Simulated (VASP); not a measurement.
# MgRh (Cmmm) in VASP: a series of runs

The runs below take MgRh through single point, with PBEsol.

Program: VASP 6.6.1. These are calculated values, not measurements. Logs are shortened: lines on timing, memory, paths and dates and some standing lists are left out, and cuts for length are marked.

## Step 1: The cell of the first run

Symmetry: Cmmm, No. 65, orthorhombic system. Conventional cell: a = 4.219 Å, b = 4.547 Å, c = 3.099 Å, α = 90.00°, β = 90.00°, γ = 90.00°. Within 3.5 Å of Mg (site symmetry mmm) lie 8 Rh at 2.62 to 2.75 Å and 6 Mg at 3.10 Å. Within 3.5 Å of Rh (site symmetry mmm) lie 8 Mg at 2.62 to 2.75 Å and 6 Rh at 3.10 Å.

## Step 2: Single point, PBEsol (strain -0.0750 x Voigt [0, 0, 0, 0, 1, 0])

Input file INCAR:

```
  PREC = Accurate
  ENCUT = 520
  EDIFF = 1E-6
  ISMEAR = 0
  SIGMA = 0.15
  LREAL = False
  LASPH = True
  NELM = 80
  ALGO = Fast
  ISIF = 2
  LWAVE = False
  LCHARG = True
  GGA = PS
  LELF = True
  LVHAR = True
  NBANDS = 16
```

Input file KPOINTS:

```
Automatic mesh
0
Gamma
  16 16 16
```

Input file POSCAR:

```
MgRh
1.0
    3.0992000000      0.0000000000     -0.1162200000
    0.0000000000      3.0992000000      0.0000000000
   -0.1162200000      0.0000000000      3.0992000000
Mg Rh
1 1
Direct
    0.0000000000      0.0000000000      0.0000000000
    0.5000000000      0.5000000000      0.5000000000
```

Potentials or basis: VASP PAW PBE potentials, release 64 (Mg, Rh_pv).

Started as:

```bash
$ cat potpaw_PBE.64/Mg/POTCAR potpaw_PBE.64/Rh_pv/POTCAR > POTCAR
$ mpirun -np 1 vasp_std > vasp.out
```

OUTCAR:

```text
PREC = Accurate
   ENCUT = 520
   EDIFF = 1E-6
   ISMEAR = 0
   LREAL = False
   LASPH = True
   NELM = 80
   ISIF = 2
   GGA = PS

 ion  position               nearest neighbor table
   1  0.000  0.000  0.000-   2 2.62   2 2.62   2 2.62   2 2.62   2 2.75   2 2.75   2 2.75   2 2.75

   2  0.500  0.500  0.500-   1 2.62   1 2.62   1 2.62   1 2.62   1 2.75   1 2.75   1 2.75   1 2.75

  LATTYP: Found a base centered orthorhombic cell.
 ALAT       =     4.2185707723
 B/A-ratio  =     1.0779220779
 C/A-ratio  =     0.7346563960

  Lattice vectors:

 A1 = (  -0.1162200000,   0.0000000000,   3.0992000000)
 A2 = (   3.0992000000,   0.0000000000,  -0.1162200000)
 A3 = (   0.0000000000,   3.0992000000,   0.0000000000)

Analysis of symmetry for initial positions (statically):
=====================================================================
 Subroutine PRICEL returns:
 Original cell was already a primitive cell.

 Routine SETGRP: Setting up the symmetry group for a
 base centered orthorhombic supercell.

 Subroutine GETGRP returns: Found  8 space group operations
 (whereof  8 operations were pure point group operations)
 out of a pool of  8 trial point group operations.

The static configuration has the point symmetry D_2h.

Analysis of symmetry for dynamics (positions and initial velocities):
=====================================================================
 Subroutine PRICEL returns:
 Original cell was already a primitive cell.

 Routine SETGRP: Setting up the symmetry group for a
 base centered orthorhombic supercell.

 Subroutine GETGRP returns: Found  8 space group operations
 (whereof  8 operations were pure point group operations)
 out of a pool of  8 trial point group operations.

The dynamic configuration has the point symmetry D_2h.

 Subroutine INISYM returns: Found  8 space group operations
 (whereof  8 operations are pure point group operations),
 and found     1 'primitive' translations

----------------------------------------------------------------------------------------

                                     Primitive cell

  volume of cell :      29.7261

  direct lattice vectors                    reciprocal lattice vectors
     3.099200000  0.000000000 -0.116220000     0.323118298  0.000000000  0.012116936
     0.000000000  3.099200000  0.000000000     0.000000000  0.322663913  0.000000000
    -0.116220000  0.000000000  3.099200000     0.012116936  0.000000000  0.323118298

  length of vectors
     3.101378359  3.099200000  3.101378359     0.323345411  0.322663913  0.323345411

  position of ions in fractional coordinates (direct lattice)
     0.000000000  0.000000000  0.000000000
     0.500000000  0.500000000  0.500000000

  ion indices of the primitive-cell ions
   primitive index   ion index
                 1           1
                 2           2

----------------------------------------------------------------------------------------

 KPOINTS: Automatic mesh

Automatic generation of k-mesh.
 Grid dimensions read from file:
 generate k-points for:   16   16   16

 Generating k-lattice:

  Cartesian coordinates                     Fractional coordinates (reciprocal lattice)
     0.020194894  0.000000000  0.000757309     0.062500000  0.000000000  0.000000000
     0.000000000  0.020166495  0.000000000     0.000000000  0.062500000  0.000000000
     0.000757309  0.000000000  0.020194894     0.000000000  0.000000000  0.062500000

  Length of vectors
     0.020209088  0.020166495  0.020209088

  Shift w.r.t. Gamma in fractional coordinates (k-lattice)
     0.000000000  0.000000000  0.000000000

 Subroutine IBZKPT returns following result:
 ===========================================

 Found    657 irreducible k-points:

 Following reciprocal coordinates:
            Coordinates               Weight
  0.000000  0.000000  0.000000      1.000000
  0.062500  0.000000  0.000000      4.000000
  0.125000  0.000000  0.000000      4.000000
  0.187500  0.000000  0.000000      4.000000
  0.250000  0.000000  0.000000      4.000000
  0.312500  0.000000  0.000000      4.000000
[... 16 lines left out ...]
  0.250000  0.125000  0.000000      8.000000
  0.312500  0.125000  0.000000      8.000000
 [... further k-points ...]
   k-points           NKPTS =    657   k-points in BZ     NKDIM =    657   number of bands    NBANDS=     16
   number of dos      NEDOS =    301   number of ions     NIONS =      2
   total plane-waves  NPLWV =  13824
   dimension x,y,z NGX =    24 NGY =   24 NGZ =   24
   dimension x,y,z NGXF=    48 NGYF=   48 NGZF=   48
   ions per type =               1   1
   NGX,Y,Z   is equivalent  to a cutoff of  12.86, 12.87, 12.86 a.u.
   NGXF,Y,Z  is equivalent  to a cutoff of  25.73, 25.75, 25.73 a.u.
 SYSTEM =  unknown system
   PREC   = accura    normal or accurate (medium, high low for compatibility)
   ISTART =      0    job   : 0-new  1-cont  2-samecut
   ICHARG =      2    charge: 1-file 2-atom 10-const
   ISPIN  =      1    spin polarized calculation?
   LNONCOLLINEAR =      F non collinear calculations
   LSORBIT =      F    spin-orbit coupling
   LASPH  =      T    aspherical Exc in radial PAW
   ENCUT  =  520.0 eV  38.22 Ry    6.18 a.u.   5.77  5.76  5.77*2*pi/ulx,y,z
   NELM   =     80;   NELMIN=  2; NELMDL= -5     # of ELM steps
   EDIFF  = 0.1E-05   stopping-criterion for ELM
   LREAL  =      F    real-space projection
   EDIFFG = 0.1E-04   stopping-criterion for IOM
   NSW    =      0    number of steps for IOM
   IBRION =     -1    ionic relax: 0-MD 1-quasi-New 2-CG
   NFREE  =      0    steps in history (QN), initial steepest desc. (CG)
   ISIF   =      2    stress and relaxation
   ISYM   =      2    0-nonsym 1-usesym 2-fastsym
   POTIM  = 0.5000    time-step for ionic-motion
   TEBEG  =    0.0;   TEEND  =   0.0 temperature during run
   PSTRESS=    0.0 pullay stress
   NELECT =      17.0000    total number of electrons
   NUPDOWN=      -1.0000    fix difference up-down
   EMIN   =  10.00;   EMAX   =-10.00  energy-range for DOS
   EFERMI =   0.00;   METHOD = LEGACY
   ISMEAR =     0;   SIGMA  =   0.15  broadening in eV -4-tet -1-fermi 0-gaus
   EFERMI_NEDOS =   21; number of points for ismear=-14 and -15
   IALGO  =     68    algorithm
   IMIX   =      4    mixing-type and parameters
     AMIX     =   0.40;   BMIX     =  1.00
     AMIX_MAG =   1.60;   BMIX_MAG =  1.00
  volume/ion in A,a.u.               =      14.86       100.30
  Fermi-wavevector in a.u.,A,eV,Ry     =   1.358872  2.567896 25.123612  1.846533
  Thomas-Fermi vector in A             =   2.485668
   LORBIT       =      0    0 simple, 1 ext, 2 COOP (PROOUT), +10 PAW based schemes
   GGA     = PS    functional components
   LHFCALC =     F    Hartree Fock is set to
   AEXX    =    0.0000 exact exchange contribution
   IVDW    =     0    specifies the selected vdW correction
   LEPSILON=     F    determine dielectric tensor
   LRPA    =     F    only Hartree local field effects (RPA)
 non-spin polarized calculation
 RMM-DIIS sequential band-by-band and
 Gauss-broadening in eV      SIGMA  =   0.15
  energy-cutoff  :      520.00
  volume of cell :       29.73
 maximum number of plane-waves:       816
   NGX = 11   NGY = 11   NGZ = 11

 number of electron      17.0000012 magnetization

 Free energy of the ion-electron system (eV)
  ---------------------------------------------------
  ext. energy  EPLUGINS =         0.00000000
  ---------------------------------------------------
  free energy    TOTEN  =       -10.59548981 eV

  energy without entropy =      -10.58014529  energy(sigma->0) =      -10.58781755

 E-fermi :   6.6096     XC(G=0): -11.8189

 val. band max:        6.6085628776   @ k =   0.4375   0.3750   0.4375
 cond. band min:       6.6107922933   @ k =   0.3750   0.5000   0.2500
 fundamental gap:      0.0022294157
 Fermi energy:         6.6096119943

 k-point     1 :       0.0000    0.0000    0.0000
  band No.  band energies     occupation
      1     -38.5189      2.00000
      2     -38.5017      2.00000
      3     -38.4780      2.00000
      4      -0.3952      2.00000
      5       3.6946      2.00000
      6       3.7326      2.00000
[... 8 lines left out ...]
     15      23.4019      0.00000
     16      26.0425      0.00000

 k-point     2 :       0.0625    0.0000    0.0000
  band No.  band energies     occupation
      1     -38.5205      2.00000
      2     -38.5015      2.00000
      3     -38.4796      2.00000
      4      -0.3255      2.00000
      5       3.7150      2.00000
      6       3.7612      2.00000
[... 8 lines left out ...]
     15      23.6174      0.00000
     16      25.8697      0.00000

 k-point     3 :       0.1250    0.0000    0.0000
  band No.  band energies     occupation
      1     -38.5260      2.00000
      2     -38.5007      2.00000
      3     -38.4834      2.00000
      4      -0.1195      2.00000
      5       3.7685      2.00000
      6       3.8466      2.00000
[... 8 lines left out ...]
     15      24.2338      0.00000
     16      25.4685      0.00000

 k-point     4 :       0.1875    0.0000    0.0000
  band No.  band energies     occupation
      1     -38.5365      2.00000
      2     -38.4996      2.00000
      3     -38.4868      2.00000
      4       0.2137      2.00000
      5       3.8460      2.00000
      6       3.9733      2.00000
[... 8 lines left out ...]
     15      24.4866      0.00000
     16      25.3103      0.00000
[... 324 lines left out ...]
 k-point    22 :       0.1875    0.1250    0.0000
  band No.  band energies     occupation
      1     -38.5354      2.00000
      2     -38.5131      2.00000
      3     -38.4857      2.00000
      4       0.4787      2.00000
      5       3.9441      2.00000
      6       4.0778      2.00000
[... 8 lines left out ...]
     15      23.8723      0.00000
     16      24.6298      0.00000

 k-point    23 :       0.2500    0.1250    0.0000
  band No.  band energies     occupation
      1     -38.5499      2.00000
      2     -38.5117      2.00000
      3     -38.4875      2.00000
      4       0.9131      2.00000
      5       4.0252      2.00000
      6       4.2188      2.00000
[... 8 lines left out ...]
     15      23.0104      0.00000
     16      23.8643      0.00000

 k-point    24 :       0.3125    0.1250    0.0000
  band No.  band energies     occupation
      1     -38.5656      2.00000
      2     -38.5102      2.00000
      3     -38.4880      2.00000
      4       1.4274      2.00000
      5       4.0928      2.00000
      6       4.2981      2.00000
[... 8 lines left out ...]
     15      22.3876      0.00000
     16      23.1963      0.00000

 [... further k-points ...]

------------------------ aborting loop because EDIFF is reached ----------------------------------------

  FORCE on cell =-STRESS in cart. coord.  units (eV):
  Direction    XX          YY          ZZ          XY          YZ          ZX
  --------------------------------------------------------------------------------------
  -------------------------------------------------------------------------------------
  Total       -0.2548492     -0.1695923     -0.2548492      0.0000000      0.0000000      1.0928009
  in kB      -13.7358716     -9.1406901    -13.7358716      0.0000000      0.0000000     58.8998213
  external PRESSURE =     -12.2041445 kB  Pullay stress =       0.0000000 kB

 VOLUME and BASIS-vectors are now :
 -----------------------------------------------------------------------------
  energy-cutoff  :      520.00
  volume of cell :       29.73
      direct lattice vectors                 reciprocal lattice vectors
     3.099200000  0.000000000 -0.116220000     0.323118298  0.000000000  0.012116936
     0.000000000  3.099200000  0.000000000     0.000000000  0.322663913  0.000000000
    -0.116220000  0.000000000  3.099200000     0.012116936  0.000000000  0.323118298

 POSITION                                       TOTAL-FORCE (eV/Angst)
 -----------------------------------------------------------------------------------
      0.00000      0.00000      0.00000        -0.000000      0.000000     -0.000000
      1.49149      1.54960      1.49149         0.000000      0.000000      0.000000
 -----------------------------------------------------------------------------------
    total drift:                                0.000000     -0.000000     -0.000000

  FREE ENERGIE OF THE ION-ELECTRON SYSTEM (eV)
  ---------------------------------------------------
  free  energy   TOTEN  =       -10.5954898067 eV

  energy  without entropy=      -10.5801452920  energy(sigma->0) =      -10.58781755
```

Run time: 70 s. Hardware: 1 thread of Intel Xeon 6975P-C (Granite Rapids), shared host; peak memory 0.41 GiB.

What came out:

* Free energy: -10.5955 eV
* Pressure: -1.2 GPa
* Band gap on the k mesh: zero (an odd number of electrons rules out a gap without spin polarisation)

Stress tensor (GPa, compression positive):
```
-1.37  0.00  5.89
 0.00 -0.91  0.00
 5.89  0.00 -1.37
```

Levels at points of the mesh, in eV from the Fermi level:
```tsv
k point	band 6	band 7	band 8	band 9	band 10	band 11	band 12	band 13
(0.00, 0.00, 0.00)	-2.88	-0.30	-0.22	-0.07	8.32	8.35	8.41	11.52
(0.50, 0.00, 0.00)	-2.42	-1.24	-1.19	-0.05	1.71	9.13	11.75	11.78
(0.00, 0.50, 0.00)	-2.38	-1.36	-1.10	-0.08	1.70	9.31	11.70	11.87
(0.50, 0.50, 0.00)	-1.08	-1.04	0.69	0.70	0.71	4.56	7.40	13.81
(0.50, 0.00, 0.50)	-1.10	-1.05	0.19	0.67	1.26	4.46	7.55	14.45
(0.50, 0.50, 0.50)	-3.01	0.73	0.74	4.06	4.47	5.15	7.65	8.73
```

Caveat: the cell differs from its parent crystal (strain -0.0750 x Voigt [0, 0, 0, 0, 1, 0]); the PAW data sets were made with another functional, which shifts forces and pressure a little.

## Step 3: Single point, PBEsol (strain +0.0937 x Voigt [0, 0, 0, 0, 1, 0])

Input file INCAR:

```
PREC = Accurate ; ENCUT = 520
EDIFF = 1E-7 ; ISMEAR = 0
SIGMA = 0.15 ; LREAL = False
LASPH = True ; NELM = 60
ALGO = Fast ; ISIF = 2
LWAVE = False ; LCHARG = False
GGA = PS ; NBANDS = 16
```

KPOINTS is that of step 2.

Input file POSCAR:

```
MgRh
1.0
    3.0992000000      0.0000000000      0.1451975200
    0.0000000000      3.0992000000      0.0000000000
    0.1451975200      0.0000000000      3.0992000000
Mg Rh
1 1
Direct
    0.0000000000      0.0000000000      0.0000000000
    0.5000000000      0.5000000000      0.5000000000
```

Potentials or basis: VASP PAW PBE potentials, release 64 (Mg, Rh_pv).

Started as:

```bash
$ cat potpaw_PBE.64/Mg/POTCAR potpaw_PBE.64/Rh_pv/POTCAR > POTCAR
$ mpirun -np 1 vasp_std > vasp.out
```

Run time: 1.7 min. Hardware: 1 thread of Intel Xeon 6975P-C (Granite Rapids), shared host; peak memory 0.41 GiB.

It converged, with:

* Free energy: -10.5726 eV
* Pressure: -0.9 GPa
* Band gap on the k mesh: zero (an odd number of electrons rules out a gap without spin polarisation)

Stress tensor (GPa, compression positive):
```
-1.11  0.00 -7.36
 0.00 -0.36  0.00
-7.36  0.00 -1.11
```

Levels at points of the mesh, in eV from the Fermi level:
```
           k point  band 7  band 8  band 9  band 10  band 11  band 12
(0.00, 0.00, 0.00)   -0.34   -0.25   -0.05     8.32     8.38     8.45
(0.50, 0.00, 0.00)   -1.24   -1.18   -0.05     1.72     9.07    11.76
(0.00, 0.50, 0.00)   -1.39   -1.07   -0.10     1.70     9.34    11.70
(0.50, 0.50, 0.00)   -1.03    0.68    0.71     0.72     4.57     7.40
(0.50, 0.00, 0.50)   -1.05    0.08    0.65     1.42     4.41     7.65
(0.50, 0.50, 0.50)    0.72    0.74    3.94     4.42     5.31     7.72
```

Caveat: the cell differs from its parent crystal (strain +0.0937 x Voigt [0, 0, 0, 0, 1, 0]); the PAW data sets were made with another functional, which shifts forces and pressure a little.

## Step 4: Single point, PBEsol (strain +0.0562 x Voigt [0, 0, 0, 0, 1, 0])

Input file INCAR:

```
PREC = Accurate
ENCUT = 520
EDIFF = 1E-6
ISMEAR = 0
SIGMA = 0.15
LREAL = False
LASPH = True
NELM = 60
ALGO = Fast
ISIF = 2
LWAVE = False
LCHARG = False
GGA = PS
NBANDS = 16
```

Input file KPOINTS:

```
regular mesh
0
Gamma
  16 16 16
```

Input file POSCAR:

```
MgRh
1.0
    3.0992000000      0.0000000000      0.0870875200
    0.0000000000      3.0992000000      0.0000000000
    0.0870875200      0.0000000000      3.0992000000
Mg Rh
1 1
Direct
    0.0000000000      0.0000000000      0.0000000000
    0.5000000000      0.5000000000      0.5000000000
```

Started as:

```bash
$ cat potpaw_PBE.64/Mg/POTCAR potpaw_PBE.64/Rh_pv/POTCAR > POTCAR
$ mpirun -np 1 vasp_std > vasp.out
```

Run time: 1.7 min. Hardware: 1 thread of Intel Xeon 6975P-C (Granite Rapids), shared host; peak memory 0.41 GiB.

It converged, with:

```
Free energy            : -10.6133 eV
Pressure               : -1.5 GPa
Band gap on the k mesh : zero (an odd number of electrons rules out a gap without spin polarisation)
```

Stress tensor (GPa, compression positive):
```
-1.57  0.00 -4.42
 0.00 -1.32  0.00
-4.42  0.00 -1.57
```

Levels at points of the mesh, in eV from the Fermi level:
| k point | band 6 | band 7 | band 8 | band 9 | band 10 | band 11 | band 12 | band 13 |
| --- | --- | --- | --- | --- | --- | --- | --- | --- |
| (0.00, 0.00, 0.00) | -2.89 | -0.27 | -0.20 | -0.10 | 8.32 | 8.33 | 8.37 | 11.50 |
| (0.50, 0.00, 0.00) | -2.41 | -1.23 | -1.21 | -0.04 | 1.71 | 9.18 | 11.74 | 11.76 |
| (0.00, 0.50, 0.00) | -2.39 | -1.32 | -1.13 | -0.06 | 1.70 | 9.28 | 11.70 | 11.83 |
| (0.50, 0.50, 0.00) | -1.08 | -1.05 | 0.69 | 0.70 | 0.70 | 4.55 | 7.39 | 14.03 |
| (0.50, 0.00, 0.50) | -1.09 | -1.05 | 0.31 | 0.68 | 1.11 | 4.50 | 7.48 | 14.48 |
| (0.50, 0.50, 0.50) | -3.03 | 0.74 | 0.75 | 4.18 | 4.51 | 4.99 | 7.59 | 8.84 |

Caveat: the cell differs from its parent crystal (strain +0.0562 x Voigt [0, 0, 0, 0, 1, 0]); the PAW data sets were made with another functional, which shifts forces and pressure a little.

## Step 5: The runs side by side

```tsv
cell	further INCAR settings	gap on the mesh (eV)	pressure (GPa)
a = 3.101, b = 3.099 Å, angles 90.0, 94.3, 90.0°, 2 atoms	ALGO = Fast; EDIFF = 1e-06; NBANDS = 16	none	-1.2
a = 3.103, b = 3.099 Å, angles 90.0, 84.6, 90.0°, 2 atoms	ALGO = Fast; EDIFF = 1e-07; NBANDS = 16	none	-0.9
a = 3.100, b = 3.099 Å, angles 90.0, 86.8, 90.0°, 2 atoms	ALGO = Fast; EDIFF = 1e-06; NBANDS = 16	none	-1.5
```

Alike in all rows: task single point; level PBEsol; potentials or basis VASP PAW PBE potentials, release 64 (Mg, Rh_pv); no spin polarisation; k mesh 16 × 16 × 16; cutoff (eV) 520; smearing gaussian 0.15 eV.

Caveats: the PAW data sets were made with another functional, which shifts forces and pressure a little.

Absolute energies hang on the potentials; compare differences alone.
